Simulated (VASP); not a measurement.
# Mg2Si (Fm-3m) in VASP: single point with HSE06

Aim: the single point of Mg2Si with HSE06.

All numbers are computed with VASP 6.6.1; they aren't measurements. Logs are shortened: lines on timing, memory, paths and dates and some standing lists are left out, and cuts for length are marked.

**1. The cell of the first run**

The structure is cubic, space group Fm-3m (No. 225). The conventional cell has a = 6.350 Å, b = 6.350 Å, c = 6.350 Å, α = 90.00°, β = 90.00°, γ = 90.00°. Mg (site symmetry -43m) has 4 Si at 2.75 Å and 6 Mg at 3.17 to 3.18 Å within 3.6 Å. Si (site symmetry m-3m) has 8 Mg at 2.75 Å within 3.6 Å.

**2. Single point, HSE06**

File POSCAR:

```
Mg2Si
1.0
    0.0000000000      3.1750000000      3.1750000000
    3.1750000000      0.0000000000      3.1750000000
    3.1750000000      3.1750000000      0.0000000000
Mg Si
2 1
Direct
    0.2500000000      0.2500000000      0.2500000000
    0.7500000000      0.7500000000      0.7500000000
    0.0000000000      0.0000000000      0.0000000000
```

File INCAR.step1:

```
SYSTEM = Mg2Si
ALGO     = Normal         ! electronic algorithm
EDIFF    = 1E-5           ! SCF threshold, eV
ENCUT    = 520            ! plane-wave cutoff, eV
GGA      = PE             ! functional
GGA_COMPAT= .False.      
ISIF     = 2              ! what is computed and relaxed
ISMEAR   = 0              ! smearing method
LASPH    = .True.         ! aspherical terms in the spheres
LREAL    = .False.        ! projectors in reciprocal space
LUSENCCL = .False.      
LWAVE    = .True.         ! write WAVECAR
NBANDS   = 11             ! bands
NELM     = 120            ! most SCF steps
PREC     = Accurate       ! precision mode
SIGMA    = 0.02           ! smearing width, eV
```

File INCAR.step2:

```
SYSTEM = Mg2Si
ALGO     = Normal         ! electronic algorithm
EDIFF    = 1E-6           ! SCF threshold, eV
ENCUT    = 520            ! plane-wave cutoff, eV
GGA      = PE             ! functional
GGA_COMPAT= .False.      
HFSCREEN = 0.2079         ! screening, 1/A
ISIF     = 2              ! what is computed and relaxed
ISMEAR   = 0              ! smearing method
ISTART   = 1            
LASPH    = .True.         ! aspherical terms in the spheres
LCHARG   = .True.         ! write CHGCAR
LELF     = .True.         ! ELF
LHFCALC  = .True.         ! exact exchange
LREAL    = .False.        ! projectors in reciprocal space
LUSENCCL = .False.      
LVHAR    = .True.       
LWAVE    = .False.        ! write WAVECAR
NBANDS   = 11             ! bands
NELM     = 120            ! most SCF steps
PREC     = Accurate       ! precision mode
PRECFOCK = Normal       
SIGMA    = 0.02           ! smearing width, eV
```

File KPOINTS:

```
k-points
0
Gamma
  5 5 5
  0 0 0
```

Potentials or basis: VASP PAW PBE potentials, release 64 (Mg, Si).

Run with:

```bash
$ cat potpaw_PBE.64/Mg/POTCAR potpaw_PBE.64/Si/POTCAR > POTCAR
$ cp INCAR.step1 INCAR
$ mpirun -np 1 vasp_std > vasp.out
$ cp INCAR.step2 INCAR
$ mpirun -np 1 vasp_std > vasp.out
```

OUTCAR:

```text
SYSTEM = Mg2Si
   EDIFF = 1E-6
   ENCUT = 520
   GGA = PE
   HFSCREEN = 0.2079
   ISIF = 2
   ISMEAR = 0
   ISTART = 1
   LASPH = .True.
   LHFCALC = .True.
   LREAL = .False.
   NELM = 120
   PREC = Accurate
   PRECFOCK = Normal

 ion  position               nearest neighbor table
   1  0.250  0.250  0.250-   3 2.75   3 2.75   3 2.75   3 2.75   2 3.17   2 3.17   2 3.17   2 3.17
                             2 3.17   2 3.17
   2  0.750  0.750  0.750-   3 2.75   3 2.75   3 2.75   3 2.75   1 3.17   1 3.17   1 3.17   1 3.17
                             1 3.17   1 3.17
   3  0.000  0.000  0.000-   2 2.75   2 2.75   2 2.75   1 2.75   1 2.75   1 2.75   2 2.75   1 2.75

  LATTYP: Found a face centered cubic cell.
 ALAT       =     6.3500000000

  Lattice vectors:

 A1 = (   0.0000000000,   3.1750000000,   3.1750000000)
 A2 = (   3.1750000000,   0.0000000000,   3.1750000000)
 A3 = (   3.1750000000,   3.1750000000,   0.0000000000)

Analysis of symmetry for initial positions (statically):
=====================================================================
 Subroutine PRICEL returns:
 Original cell was already a primitive cell.

 Routine SETGRP: Setting up the symmetry group for a
 face centered cubic supercell.

 Subroutine GETGRP returns: Found 48 space group operations
 (whereof 48 operations were pure point group operations)
 out of a pool of 48 trial point group operations.

The static configuration has the point symmetry O_h .

Analysis of symmetry for dynamics (positions and initial velocities):
=====================================================================
 Subroutine PRICEL returns:
 Original cell was already a primitive cell.

 Routine SETGRP: Setting up the symmetry group for a
 face centered cubic supercell.

 Subroutine GETGRP returns: Found 48 space group operations
 (whereof 48 operations were pure point group operations)
 out of a pool of 48 trial point group operations.

The dynamic configuration has the point symmetry O_h .

 Subroutine INISYM returns: Found 48 space group operations
 (whereof 48 operations are pure point group operations),
 and found     1 'primitive' translations

----------------------------------------------------------------------------------------

                                     Primitive cell

  volume of cell :      64.0120

  direct lattice vectors                    reciprocal lattice vectors
     0.000000000  3.175000000  3.175000000    -0.157480315  0.157480315  0.157480315
     3.175000000  0.000000000  3.175000000     0.157480315 -0.157480315  0.157480315
     3.175000000  3.175000000  0.000000000     0.157480315  0.157480315 -0.157480315

  length of vectors
     4.490128061  4.490128061  4.490128061     0.272763907  0.272763907  0.272763907

  position of ions in fractional coordinates (direct lattice)
     0.250000000  0.250000000  0.250000000
     0.750000000  0.750000000  0.750000000
     0.000000000  0.000000000  0.000000000

  ion indices of the primitive-cell ions
   primitive index   ion index
                 1           1
                 2           2
                 3           3

----------------------------------------------------------------------------------------

 KPOINTS: k-points

Automatic generation of k-mesh.
 Grid dimensions read from file:
 generate k-points for:    5    5    5

 Generating k-lattice:

  Cartesian coordinates                     Fractional coordinates (reciprocal lattice)
    -0.031496063  0.031496063  0.031496063     0.200000000  0.000000000  0.000000000
     0.031496063 -0.031496063  0.031496063     0.000000000  0.200000000  0.000000000
     0.031496063  0.031496063 -0.031496063     0.000000000  0.000000000  0.200000000

  Length of vectors
     0.054552781  0.054552781  0.054552781

  Shift w.r.t. Gamma in fractional coordinates (k-lattice)
     0.000000000  0.000000000  0.000000000

 Subroutine IBZKPT returns following result:
 ===========================================

 Found     10 irreducible k-points:

 Following reciprocal coordinates:
            Coordinates               Weight
  0.000000  0.000000  0.000000      1.000000
  0.200000  0.000000  0.000000      8.000000
  0.400000  0.000000  0.000000      8.000000
  0.200000  0.200000  0.000000      6.000000
  0.400000  0.200000  0.000000     24.000000
 -0.400000  0.200000  0.000000     24.000000
 -0.200000  0.200000  0.000000     12.000000
  0.400000  0.400000  0.000000      6.000000
 -0.400000  0.400000  0.000000     12.000000
 -0.400000  0.400000  0.200000     24.000000
   k-points           NKPTS =     10   k-points in BZ     NKDIM =    125   number of bands    NBANDS=     11
   number of dos      NEDOS =    301   number of ions     NIONS =      3
   total plane-waves  NPLWV =  46656
   dimension x,y,z NGX =    36 NGY =   36 NGZ =   36
   dimension x,y,z NGXF=    72 NGYF=   72 NGZF=   72
   ions per type =               2   1
   NGX,Y,Z   is equivalent  to a cutoff of  13.33, 13.33, 13.33 a.u.
   NGXF,Y,Z  is equivalent  to a cutoff of  26.66, 26.66, 26.66 a.u.
 SYSTEM =  Mg2Si
   PREC   = accura    normal or accurate (medium, high low for compatibility)
   ISTART =      1    job   : 0-new  1-cont  2-samecut
   ICHARG =      0    charge: 1-file 2-atom 10-const
   ISPIN  =      1    spin polarized calculation?
   LNONCOLLINEAR =      F non collinear calculations
   LSORBIT =      F    spin-orbit coupling
   LASPH  =      T    aspherical Exc in radial PAW
   ENCUT  =  520.0 eV  38.22 Ry    6.18 a.u.   8.35  8.35  8.35*2*pi/ulx,y,z
   NELM   =    120;   NELMIN=  2; NELMDL=  0     # of ELM steps
   EDIFF  = 0.1E-05   stopping-criterion for ELM
   LREAL  =      F    real-space projection
   EDIFFG = 0.1E-04   stopping-criterion for IOM
   NSW    =      0    number of steps for IOM
   IBRION =     -1    ionic relax: 0-MD 1-quasi-New 2-CG
   NFREE  =      0    steps in history (QN), initial steepest desc. (CG)
   ISIF   =      2    stress and relaxation
   ISYM   =      3    0-nonsym 1-usesym 2-fastsym
   POTIM  = 0.5000    time-step for ionic-motion
   TEBEG  =    0.0;   TEEND  =   0.0 temperature during run
   PSTRESS=    0.0 pullay stress
   NELECT =       8.0000    total number of electrons
   NUPDOWN=      -1.0000    fix difference up-down
   EMIN   =  10.00;   EMAX   =-10.00  energy-range for DOS
   EFERMI =   0.00;   METHOD = LEGACY
   ISMEAR =     0;   SIGMA  =   0.02  broadening in eV -4-tet -1-fermi 0-gaus
   EFERMI_NEDOS =   21; number of points for ismear=-14 and -15
   IALGO  =     38    algorithm
   IMIX   =      1    mixing-type and parameters
     AMIX     =   0.40;   BMIX     =  1.00
     AMIX_MAG =   1.60;   BMIX_MAG =  1.00
  volume/ion in A,a.u.               =      21.34       143.99
  Fermi-wavevector in a.u.,A,eV,Ry     =   0.818498  1.546737  9.115079  0.669939
  Thomas-Fermi vector in A             =   1.929136
   LORBIT       =      0    0 simple, 1 ext, 2 COOP (PROOUT), +10 PAW based schemes
   GGA     = PE    functional components
   LHFCALC =     T    Hartree Fock is set to
   PRECFOCK=normal    Normal, Fast or Accurate (Low or Medium for compatibility)
   ENCUT4O =  -1.0   cutoff for four orbital integrals eV
   NKREDX  =     1    reduce k-point grid by
   NKREDY  =     1    reduce k-point grid by
   NKREDZ  =     1    reduce k-point grid by
   AEXX    =    0.2500 exact exchange contribution
   HFSCREEN=    0.2079 screening length (either q_TF or 0.3 A-1)
   HFSCREENC=   0.2079 screening length for correlation (either q_TF or 0.3 A-1)
   ENCUTFOCK=  -1.0 apply spherical cutoff to Coloumb kernel
   IVDW    =     0    specifies the selected vdW correction
   LEPSILON=     F    determine dielectric tensor
   LRPA    =     F    only Hartree local field effects (RPA)
 non-spin polarized calculation
 Gauss-broadening in eV      SIGMA  =   0.02
  energy-cutoff  :      520.00
  volume of cell :       64.01
 maximum number of plane-waves:      1759
 NGX is ok and might be reduce to    36
  NGX = 28; NGY = 28; NGZ = 28

 number of electron       8.0000000 magnetization

 Free energy of the ion-electron system (eV)
  ---------------------------------------------------
  ext. energy  EPLUGINS =         0.00000000
  ---------------------------------------------------
  free energy    TOTEN  =        -9.84415769 eV

  energy without entropy =       -9.84415769  energy(sigma->0) =       -9.84415769

 E-fermi :   3.4995     XC(G=0):  -7.3409

 val. band max:        3.3576867638   @ k =   0.0000   0.0000   0.0000
 cond. band min:       4.2057323939   @ k =   0.4000   0.4000   0.0000
 fundamental gap:      0.8480456301
 Fermi energy:         3.4995249145

 k-point     1 :       0.0000    0.0000    0.0000
  band No.  band energies     occupation
      1      -6.8831      2.00000
      2       3.3577      2.00000
      3       3.3577      2.00000
      4       3.3577      2.00000
      5       5.8530      0.00000
      6       6.4847      0.00000
      7       6.4847      0.00000
      8       6.4847      0.00000
      9       9.7620      0.00000
     10       9.7620      0.00000
     11      10.7579      0.00000

 k-point     2 :       0.2000    0.0000    0.0000
  band No.  band energies     occupation
      1      -6.4866      2.00000
      2       1.0206      2.00000
      3       3.0058      2.00000
      4       3.0058      2.00000
      5       5.7452      0.00000
      6       6.9859      0.00000
      7       6.9859      0.00000
      8       8.3204      0.00000
      9       8.9307      0.00000
     10       8.9307      0.00000
     11      10.5194      0.00000
[... 99 lines left out ...]
 k-point    10 :      -0.4000    0.4000    0.2000
  band No.  band energies     occupation
      1      -4.8368      2.00000
      2      -0.9127      2.00000
      3      -0.0817      2.00000
      4       1.0127      2.00000
      5       6.1943      0.00000
      6       6.7539      0.00000
      7       7.3842      0.00000
      8       9.9848      0.00000
      9      11.0144      0.00000
     10      11.7121      0.00000
     11      14.1898      0.00000

------------------------ aborting loop because EDIFF is reached ----------------------------------------

  FORCE on cell =-STRESS in cart. coord.  units (eV):
  Direction    XX          YY          ZZ          XY          YZ          ZX
  --------------------------------------------------------------------------------------
  -------------------------------------------------------------------------------------
  Total       -0.2321960     -0.2321960     -0.2321960      0.0000000     -0.0000000      0.0000000
  in kB       -5.8117138     -5.8117138     -5.8117138      0.0000000     -0.0000000      0.0000000
  external PRESSURE =      -5.8117138 kB  Pullay stress =       0.0000000 kB

 VOLUME and BASIS-vectors are now :
 -----------------------------------------------------------------------------
  energy-cutoff  :      520.00
  volume of cell :       64.01
      direct lattice vectors                 reciprocal lattice vectors
     0.000000000  3.175000000  3.175000000    -0.157480315  0.157480315  0.157480315
     3.175000000  0.000000000  3.175000000     0.157480315 -0.157480315  0.157480315
     3.175000000  3.175000000  0.000000000     0.157480315  0.157480315 -0.157480315

 POSITION                                       TOTAL-FORCE (eV/Angst)
 -----------------------------------------------------------------------------------
      1.58750      1.58750      1.58750        -0.000000     -0.000000     -0.000000
      4.76250      4.76250      4.76250         0.000000      0.000000      0.000000
      0.00000      0.00000      0.00000        -0.000000      0.000000      0.000000
 -----------------------------------------------------------------------------------
    total drift:                               -0.000096      0.000010     -0.000018

  FREE ENERGIE OF THE ION-ELECTRON SYSTEM (eV)
  ---------------------------------------------------
  free  energy   TOTEN  =        -9.8441576874 eV

  energy  without entropy=       -9.8441576874  energy(sigma->0) =       -9.84415769
```

Run time: 9.9 min. Hardware: 1 × NVIDIA H100 80GB with 1 thread of AMD EPYC 7R13 (Zen 3), shared host; peak memory 1.3 GiB.

Results:

```
Free energy            : -9.8442 eV
Pressure               : -0.6 GPa
Band gap on the k mesh : 0.85 eV (least direct gap 2.50 eV)
```

Caveat: the PAW data sets were made with another functional, which shifts forces and pressure a little; an odd mesh through Γ misses points on the zone boundary, where band edges can lie.
